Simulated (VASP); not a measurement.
# BaMg2Sb2 (P-3m1) in VASP: a series of runs

The runs below take BaMg2Sb2 through single point, relaxation of cell and atoms, with PBE.

Everything below comes from runs of VASP 6.6.1. Logs are shortened: lines on timing, memory, paths and dates and some standing lists are left out, and cuts for length are marked.

## (1) The structure

Symmetry: P-3m1, No. 164, trigonal system. The conventional cell has a = 4.812 Å, b = 4.812 Å, c = 8.192 Å, α = 90.00°, β = 90.00°, γ = 120.00°. Ba (site symmetry -3m) is surrounded by 6 Sb at 3.54 Å. Mg (site symmetry 3m) has 4 Sb at 2.92 Å as nearest neighbours. Sb (site symmetry 3m) has 4 Mg at 2.92 Å as nearest neighbours.

## (2) Single point, PBE

INCAR reads:

```
ALGO = Fast ; EDIFF = 1E-7
ENCUT = 520 ; GGA = PE
ISIF = 2 ; ISMEAR = 0
LASPH = True ; LCHARG = False
LREAL = False ; LWAVE = False
NBANDS = 20 ; NELM = 80
PREC = Accurate ; SIGMA = 0.02
```

KPOINTS reads:

```
k-points
0
Gamma
  9 9 4
```

POSCAR reads:

```
BaMg2Sb2
1.0
    4.8120658591      0.0000000000      0.0000000000
   -2.4060329296      4.1673712787      0.0000000000
    0.0000000000      0.0000000000      8.1917581480
Ba Mg Sb
1 2 2
Direct
    0.0000000000      0.0000000000      0.0000000000
    0.3333333333      0.6666666667      0.6237393704
    0.6666666667      0.3333333333      0.3762606296
    0.3333333333      0.6666666667      0.2672528717
    0.6666666667      0.3333333333      0.7327471283
```

Potentials or basis: VASP PAW PBE potentials, release 64 (Ba_sv, Mg, Sb).

The run is started by

```console
$ cat potpaw_PBE.64/Ba_sv/POTCAR potpaw_PBE.64/Mg/POTCAR potpaw_PBE.64/Sb/POTCAR > POTCAR
$ mpirun -np 1 vasp_std > vasp.out
```

OUTCAR:

```text
EDIFF = 1E-7
   ENCUT = 520
   GGA = PE
   ISIF = 2
   ISMEAR = 0
   LASPH = True
   LREAL = False
   NELM = 80
   PREC = Accurate

 ion  position               nearest neighbor table
   1  0.000  0.000  0.000-   4 3.54   5 3.54   5 3.54   4 3.54   5 3.54   4 3.54   2 4.15   3 4.15
                             2 4.15   3 4.15   3 4.15   2 4.15
   2  0.333  0.667  0.624-   5 2.92   5 2.92   5 2.92   4 2.92   3 3.44   3 3.44   3 3.44   1 4.15
                             1 4.15   1 4.15
   3  0.667  0.333  0.376-   4 2.92   4 2.92   4 2.92   5 2.92   2 3.44   2 3.44   2 3.44   1 4.15
                             1 4.15   1 4.15
   4  0.333  0.667  0.267-   3 2.92   3 2.92   3 2.92   2 2.92   1 3.54   1 3.54   1 3.54
   5  0.667  0.333  0.733-   2 2.92   2 2.92   2 2.92   3 2.92   1 3.54   1 3.54   1 3.54

  LATTYP: Found a hexagonal cell.
 ALAT       =     4.8120658591
 C/A-ratio  =     1.7023370810

  Lattice vectors:

 A1 = (   4.8120658591,   0.0000000000,   0.0000000000)
 A2 = (  -2.4060329296,   4.1673712787,   0.0000000000)
 A3 = (   0.0000000000,   0.0000000000,   8.1917581480)

Analysis of symmetry for initial positions (statically):
=====================================================================
 Subroutine PRICEL returns:
 Original cell was already a primitive cell.

 Routine SETGRP: Setting up the symmetry group for a
 hexagonal supercell.

 Subroutine GETGRP returns: Found 12 space group operations
 (whereof 12 operations were pure point group operations)
 out of a pool of 24 trial point group operations.

The static configuration has the point symmetry D_3d.

Analysis of symmetry for dynamics (positions and initial velocities):
=====================================================================
 Subroutine PRICEL returns:
 Original cell was already a primitive cell.

 Routine SETGRP: Setting up the symmetry group for a
 hexagonal supercell.

 Subroutine GETGRP returns: Found 12 space group operations
 (whereof 12 operations were pure point group operations)
 out of a pool of 24 trial point group operations.

The dynamic configuration has the point symmetry D_3d.

 Subroutine INISYM returns: Found 12 space group operations
 (whereof 12 operations are pure point group operations),
 and found     1 'primitive' translations

----------------------------------------------------------------------------------------

                                     Primitive cell

  volume of cell :     164.2748
[... 92 lines left out ...]
   LASPH  =      T    aspherical Exc in radial PAW
   ENCUT  =  520.0 eV  38.22 Ry    6.18 a.u.   8.95  8.95 15.23*2*pi/ulx,y,z
   NELM   =     80;   NELMIN=  2; NELMDL= -5     # of ELM steps
   EDIFF  = 0.1E-06   stopping-criterion for ELM
   LREAL  =      F    real-space projection
   EDIFFG = 0.1E-05   stopping-criterion for IOM
   NSW    =      0    number of steps for IOM
   IBRION =     -1    ionic relax: 0-MD 1-quasi-New 2-CG
   NFREE  =      0    steps in history (QN), initial steepest desc. (CG)
   ISIF   =      2    stress and relaxation
   ISYM   =      2    0-nonsym 1-usesym 2-fastsym
   POTIM  = 0.5000    time-step for ionic-motion
   TEBEG  =    0.0;   TEEND  =   0.0 temperature during run
   PSTRESS=    0.0 pullay stress
   NELECT =      24.0000    total number of electrons
   NUPDOWN=      -1.0000    fix difference up-down
   EMIN   =  10.00;   EMAX   =-10.00  energy-range for DOS
   EFERMI =   0.00;   METHOD = LEGACY
   ISMEAR =     0;   SIGMA  =   0.02  broadening in eV -4-tet -1-fermi 0-gaus
   EFERMI_NEDOS =   21; number of points for ismear=-14 and -15
   IALGO  =     68    algorithm
   IMIX   =      4    mixing-type and parameters
     AMIX     =   0.40;   BMIX     =  1.00
     AMIX_MAG =   1.60;   BMIX_MAG =  1.00
  volume/ion in A,a.u.               =      32.85       221.72
  Fermi-wavevector in a.u.,A,eV,Ry     =   0.862227  1.629373 10.115053  0.743435
  Thomas-Fermi vector in A             =   1.979998
   LORBIT       =      0    0 simple, 1 ext, 2 COOP (PROOUT), +10 PAW based schemes
   GGA     = PE    functional components
   LHFCALC =     F    Hartree Fock is set to
   AEXX    =    0.0000 exact exchange contribution
   IVDW    =     0    specifies the selected vdW correction
   LEPSILON=     F    determine dielectric tensor
   LRPA    =     F    only Hartree local field effects (RPA)
 non-spin polarized calculation
 RMM-DIIS sequential band-by-band and
 Gauss-broadening in eV      SIGMA  =   0.02
  energy-cutoff  :      520.00
  volume of cell :      164.27
 maximum number of plane-waves:      4446
   NGX = 17   NGY = 17   NGZ = 31

 number of electron      23.9999997 magnetization

 Free energy of the ion-electron system (eV)
  ---------------------------------------------------
  ext. energy  EPLUGINS =         0.00000000
  ---------------------------------------------------
  free energy    TOTEN  =       -17.06216318 eV

  energy without entropy =      -17.06216318  energy(sigma->0) =      -17.06216318

 E-fermi :   3.3447     XC(G=0):  -8.4333

 val. band max:        3.2414457913   @ k =   0.0000   0.0000   0.0000
 cond. band min:       4.1138266408   @ k =   0.4444   0.0000   0.0000
 fundamental gap:      0.8723808495
 Fermi energy:         3.3446776833

 k-point     1 :       0.0000    0.0000    0.0000
  band No.  band energies     occupation
      1     -24.5528      2.00000
      2      -9.8980      2.00000
      3      -9.7045      2.00000
      4      -9.7045      2.00000
      5      -5.8897      2.00000
      6      -4.9366      2.00000
[... 541 lines left out ...]
     19       7.4992      0.00000
     20       8.0563      0.00000

 [... further k-points ...]
[... 5 lines left out ...]
  --------------------------------------------------------------------------------------
  -------------------------------------------------------------------------------------
  Total        0.2001010      0.2001010      0.1979460     -0.0000000      0.0000000      0.0000000
  in kB        1.9515917      1.9515917      1.9305739     -0.0000000      0.0000000      0.0000000
  external PRESSURE =       1.9445858 kB  Pullay stress =       0.0000000 kB

 VOLUME and BASIS-vectors are now :
 -----------------------------------------------------------------------------
  energy-cutoff  :      520.00
  volume of cell :      164.27
      direct lattice vectors                 reciprocal lattice vectors
     4.812065859  0.000000000  0.000000000     0.207810955  0.119979711  0.000000000
    -2.406032930  4.167371279  0.000000000     0.000000000  0.239959421  0.000000000
     0.000000000  0.000000000  8.191758148     0.000000000  0.000000000  0.122073916

 POSITION                                       TOTAL-FORCE (eV/Angst)
 -----------------------------------------------------------------------------------
      0.00000      0.00000      0.00000         0.000000      0.000000      0.000000
     -0.00000      2.77825      5.10952         0.000000      0.000000     -0.002588
      2.40603      1.38912      3.08224        -0.000000     -0.000000      0.002588
     -0.00000      2.77825      2.18927        -0.000000      0.000000      0.035722
      2.40603      1.38912      6.00249         0.000000     -0.000000     -0.035722
 -----------------------------------------------------------------------------------
    total drift:                               -0.000000     -0.000000      0.000000

  FREE ENERGIE OF THE ION-ELECTRON SYSTEM (eV)
  ---------------------------------------------------
  free  energy   TOTEN  =       -17.0621631793 eV

  energy  without entropy=      -17.0621631793  energy(sigma->0) =      -17.06216318
```

OSZICAR:

```text
N       E                     dE             d eps       ncg     rms          rms(c)
DAV:   1     0.121759882809E+03    0.12176E+03   -0.85833E+03  1720   0.959E+02
[... 13 lines left out ...]
RMM:  15    -0.170621499918E+02    0.98796E-04   -0.56309E-04  2292   0.829E-02    0.380E-02
RMM:  16    -0.170621599678E+02   -0.99760E-05   -0.10220E-04  2673   0.357E-02    0.199E-02
RMM:  17    -0.170621649759E+02   -0.50081E-05   -0.30230E-05  2732   0.177E-02    0.328E-02
RMM:  18    -0.170621639334E+02    0.10425E-05   -0.70924E-06  2673   0.107E-02    0.222E-02
RMM:  19    -0.170621631322E+02    0.80118E-06   -0.36134E-06  2634   0.803E-03    0.725E-03
RMM:  20    -0.170621632047E+02   -0.72496E-07   -0.10310E-06  2466   0.399E-03    0.905E-03
RMM:  21    -0.170621631793E+02    0.25380E-07   -0.27909E-07  1900   0.231E-03
   1 F= -.17062163E+02 E0= -.17062163E+02  d E =-.187253E-15
```

It took 4.1 min on 1 thread of Intel Xeon Platinum 8375C at 2.90GHz (Ice Lake), shared host; peak memory 0.39 GiB.

Results:

| Item | Value |
| --- | --- |
| Free energy | -17.0622 eV |
| Pressure | 0.2 GPa |
| Largest force | 0.036 eV/Å |
| Band gap on the k mesh | 0.87 eV, indirect (least direct gap 1.44 eV) |

Forces on the atoms (eV/Å):
```
Ba   0.000  0.000  0.000
Mg   0.000  0.000 -0.003
Mg   0.000  0.000  0.003
Sb   0.000  0.000  0.036
Sb   0.000  0.000 -0.036
```

Caveat: spin-orbit coupling is left out, which moves the levels of the heavy elements; an odd mesh through Γ misses points on the zone boundary, where band edges often lie.

## (3) Relaxation of cell and atoms, PBE

This run uses another cell than the first one, of 31.92 Å³/atom, 0.972 times its volume.

INCAR reads:

```
  PREC = Accurate
  ENCUT = 600
  EDIFF = 1E-6
  ISMEAR = 0
  SIGMA = 0.02
  LREAL = F
  LASPH = T
  NELM = 100
  ALGO = Fast
  ISIF = 3
  LWAVE = F
  LCHARG = F
  GGA = PE
  IBRION = 2
  NSW = 100
  EDIFFG = -0.005
```

KPOINTS reads:

```
regular mesh
0
Gamma
  9 9 4
```

POSCAR reads:

```
BaMg2Sb2
1.0
    4.7699994908      0.0000000000      0.0000000000
   -2.3849997454      4.1309407350      0.0000000000
    0.0000000000      0.0000000000      8.1000000000
Ba Mg Sb
1 2 2
Direct
    0.0000000000      0.0000000000      0.0000000000
    0.3333333333      0.6666666667      0.6247000000
    0.6666666667      0.3333333333      0.3753000000
    0.3333333333      0.6666666667      0.2680000000
    0.6666666667      0.3333333333      0.7320000000
```

Potentials or basis: VASP PAW PBE potentials, release 64 (Ba_sv, Mg, Sb).

The run is started by

```console
$ cat potpaw_PBE.64/Ba_sv/POTCAR potpaw_PBE.64/Mg/POTCAR potpaw_PBE.64/Sb/POTCAR > POTCAR
$ mpirun -np 1 vasp_std > vasp.out
```

OUTCAR:

```text
PREC = Accurate
   ENCUT = 600
   EDIFF = 1E-6
   ISMEAR = 0
   LREAL = F
   LASPH = T
   NELM = 100
   ISIF = 3
   GGA = PE
   IBRION = 2
   NSW = 100
   EDIFFG = -0.005

 ion  position               nearest neighbor table
   1  0.000  0.000  0.000-   4 3.51   5 3.51   4 3.51   5 3.51   5 3.51   4 3.51   2 4.10   3 4.10
                             2 4.10   3 4.10   2 4.10   3 4.10
   2  0.333  0.667  0.625-   5 2.89   5 2.89   5 2.89   4 2.89   3 3.42   3 3.42   3 3.42   1 4.10
                             1 4.10   1 4.10
   3  0.667  0.333  0.375-   4 2.89   4 2.89   4 2.89   5 2.89   2 3.42   2 3.42   2 3.42   1 4.10
                             1 4.10   1 4.10
   4  0.333  0.667  0.268-   3 2.89   3 2.89   3 2.89   2 2.89   1 3.51   1 3.51   1 3.51
   5  0.667  0.333  0.732-   2 2.89   2 2.89   2 2.89   3 2.89   1 3.51   1 3.51   1 3.51

  LATTYP: Found a hexagonal cell.
 ALAT       =     4.7699994908
 C/A-ratio  =     1.6981133888

  Lattice vectors:

 A1 = (   4.7699994908,   0.0000000000,   0.0000000000)
 A2 = (  -2.3849997454,   4.1309407350,   0.0000000000)
 A3 = (   0.0000000000,   0.0000000000,   8.1000000000)

Analysis of symmetry for initial positions (statically):
=====================================================================
 Subroutine PRICEL returns:
 Original cell was already a primitive cell.

 Routine SETGRP: Setting up the symmetry group for a
 hexagonal supercell.

[... 290 lines left out ...]

[... ionic steps 4 to 7 ...]

--------------------------------------- Ionic step        8  -------------------------------------------

 number of electron      23.9999999 magnetization

------------------------ aborting loop because EDIFF is reached ----------------------------------------
[... 73 lines left out ...]
--------------------------------------- Ionic step       10  -------------------------------------------

 number of electron      23.9999999 magnetization

 Free energy of the ion-electron system (eV)
  ---------------------------------------------------
  ext. energy  EPLUGINS =         0.00000000
  ---------------------------------------------------
  free energy    TOTEN  =       -17.06330893 eV

  energy without entropy =      -17.06330893  energy(sigma->0) =      -17.06330893

 E-fermi :   3.3308     XC(G=0):  -8.4105

 val. band max:        3.2037324490   @ k =   0.0000   0.0000   0.0000
 cond. band min:       4.0766524876   @ k =   0.4444  -0.0000   0.0000
 fundamental gap:      0.8729200386
 Fermi energy:         3.3307869639

 k-point     1 :       0.0000    0.0000    0.0000
  band No.  band energies     occupation
      1     -24.6167      2.00000
      2      -9.9516      2.00000
      3      -9.7669      2.00000
      4      -9.7669      2.00000
      5      -5.9125      2.00000
      6      -4.9722      2.00000
[... 433 lines left out ...]
      3      -9.8902      2.00000
      4      -9.8079      2.00000
      5      -5.4442      2.00000
      6      -4.9581      2.00000
[... 8 lines left out ...]
     15       5.9482      0.00000
     16       6.0662      0.00000

 [... further k-points ...]
[... 5 lines left out ...]
  --------------------------------------------------------------------------------------
  -------------------------------------------------------------------------------------
  Total        0.0007183      0.0007183     -0.0053046      0.0000000      0.0000000      0.0000000
  in kB        0.0069644      0.0069644     -0.0514322      0.0000000      0.0000000      0.0000000
  external PRESSURE =      -0.0125012 kB  Pullay stress =       0.0000000 kB
[... 20 lines left out ...]
  FREE ENERGIE OF THE ION-ELECTRON SYSTEM (eV)
  ---------------------------------------------------
  free  energy   TOTEN  =       -17.0633089313 eV

  energy  without entropy=      -17.0633089313  energy(sigma->0) =      -17.06330893

 reached required accuracy - stopping structural energy minimisation
```

CONTCAR:

```text
BaMg2Sb2
   1.00000000000000
     4.8193733487021078   -0.0000000000000000    0.0000000000000000
    -2.4096866743510539    4.1736997502238431    0.0000000000000000
     0.0000000000000000    0.0000000000000000    8.2150911434240133
  Ba              Mg              Sb
     1     2     2
Direct
     0.0000000000000000    0.0000000000000000    0.0000000000000000
     0.3333333332999970    0.6666666667000030    0.6238543235195071
     0.6666666667000030    0.3333333332999970    0.3761456764804927
     0.3333333332999970    0.6666666667000030    0.2682904003760465
     0.6666666667000030    0.3333333332999970    0.7317095996239537

  0.00000000E+00  0.00000000E+00  0.00000000E+00
  0.00000000E+00  0.00000000E+00  0.00000000E+00
  0.00000000E+00  0.00000000E+00  0.00000000E+00
  0.00000000E+00  0.00000000E+00  0.00000000E+00
  0.00000000E+00  0.00000000E+00  0.00000000E+00
```

Wall time 11 min (1 thread of Intel Xeon Platinum 8375C at 2.90GHz (Ice Lake), shared host); peak memory 0.48 GiB.

Results:

```yaml
Free_energy: -17.0633 eV
Relaxed_volume: 33.05 Å³/atom
Relaxed_cell: a = 4.819 Å, b = 4.819 Å, c = 8.215 Å, α = 90.00°, β = 90.00°, γ = 120.00°
Space_group_after_relaxing_to_0.05_Å: P-3m1 (No. 164)
Energy_gained_by_relaxing: 4.7 meV/atom
Ionic_steps: 10
Pressure_after_relaxing: 0.0 GPa
Largest_force_after_relaxing: 0.005 eV/Å
Band_gap_on_the_k_mesh: 0.87 eV, indirect (least direct gap 1.42 eV)
```

Forces on the atoms (eV/Å):
```
Ba   0.000  0.000  0.000
Mg   0.000  0.000 -0.005
Mg   0.000  0.000  0.005
Sb   0.000  0.000 -0.001
Sb   0.000  0.000  0.001
```

The path:
```
step  energy change (eV)  largest force (eV/Å)  pressure (GPa)  volume (Å³)
   1              0.0000                0.0596            1.39       159.61
   2             -0.0228                0.0398           -0.21       166.08
   3             -0.0234                0.0268            0.00       165.13
   4             -0.0234                0.0264            0.03       165.02
   5             -0.0235                0.0214            0.03       165.05
   6             -0.0237                0.0064            0.03       165.14
   7             -0.0237                0.0097            0.03       165.16
   8             -0.0237                0.0050           -0.04       165.41
   9             -0.0237                0.0048           -0.02       165.33
  10             -0.0237                0.0046            0.00       165.24
```

Final structure:
```
CELL_PARAMETERS angstrom
4.81937 0.00000 0.00000
-2.40969 4.17370 0.00000
0.00000 0.00000 8.21509
ATOMIC_POSITIONS crystal
Ba 0.00000 0.00000 0.00000
Mg 0.33333 0.66667 0.62385
Mg 0.66667 0.33333 0.37615
Sb 0.33333 0.66667 0.26829
Sb 0.66667 0.33333 0.73171
```

Caveat: spin-orbit coupling is left out, which moves the levels of the heavy elements; an odd mesh through Γ misses points on the zone boundary, where band edges often lie. PBE usually gives volumes a little too large and moduli too small.

## (4) Single point, PBE ((0 0 1) slab, atoms relaxed)

INCAR reads:

```
PREC = Accurate
ENCUT = 520
EDIFF = 1E-6
ISMEAR = 0
SIGMA = 0.05
LREAL = False
LASPH = True
NELM = 100
ALGO = Fast
ISIF = 2
LWAVE = False
LCHARG = False
LDIPOL = True
IDIPOL = 3
DIPOL = 0.5 0.5 0.491
GGA = PE
NBANDS = 35
```

KPOINTS reads:

```
Automatic mesh
0
Gamma
  6 6 1
```

POSCAR reads:

```
BaMg2Sb2
1.0
    4.8120658591      0.0000000000      0.0000000000
   -2.4060329296      4.1673712787      0.0000000000
    0.0000000000      0.0000000000     29.1942454069
Sb Mg Ba
4 4 2
Direct
    0.3333333333      0.6666666667      0.2548412238
    0.6666666667      0.3333333333      0.3898380354
    0.3333333333      0.6666666667      0.5411726736
    0.6666666667      0.3333333333      0.6727889627
    0.6666666667      0.3333333333      0.2855941940
    0.3333333333      0.6666666667      0.3534072674
    0.6666666667      0.3333333333      0.5676452681
    0.3333333333      0.6666666667      0.6380835947
    0.0000000000      0.0000000000      0.4595446559
    0.0000000000      0.0000000000      0.7427300398
```

Potentials or basis: VASP PAW PBE potentials, release 64 (Sb, Mg, Ba_sv).

The run is started by

```console
$ cat potpaw_PBE.64/Sb/POTCAR potpaw_PBE.64/Mg/POTCAR potpaw_PBE.64/Ba_sv/POTCAR > POTCAR
$ mpirun -np 1 vasp_std > vasp.out
```

It took 13 min on 1 thread of Intel Xeon Platinum 8375C at 2.90GHz (Ice Lake), shared host; peak memory 0.72 GiB.

The run converged. Its results:

* Free energy: -31.4185 eV
* Largest force: 0.052 eV/Å
* Band gap on the k mesh: none (metal or under the smearing width)

Forces on the atoms (eV/Å):
```
Sb   0.000  0.000 -0.001
Sb   0.000  0.000 -0.040
Sb   0.000  0.000  0.019
Sb   0.000  0.000 -0.050
Mg   0.000  0.000 -0.015
Mg   0.000  0.000  0.004
Mg   0.000  0.000 -0.004
Mg   0.000  0.000  0.008
Ba   0.000  0.000  0.027
Ba   0.000  0.000  0.052
```

Levels at points of the mesh, in eV from the Fermi level:
| k point | band 21 | band 22 | band 23 | band 24 | band 25 | band 26 | band 27 | band 28 |
| --- | --- | --- | --- | --- | --- | --- | --- | --- |
| (0.00, 0.00, 0.00) | -0.36 | -0.36 | -0.07 | 0.46 | 0.46 | 0.61 | 1.06 | 1.55 |
| (0.50, 0.00, 0.00) | -1.10 | -1.00 | -0.37 | -0.09 | 0.05 | 0.59 | 0.83 | 1.25 |

The run has no spin-orbit coupling, so splittings on Ba, Sb are missing.

(Part 1 of 2 ends here.)
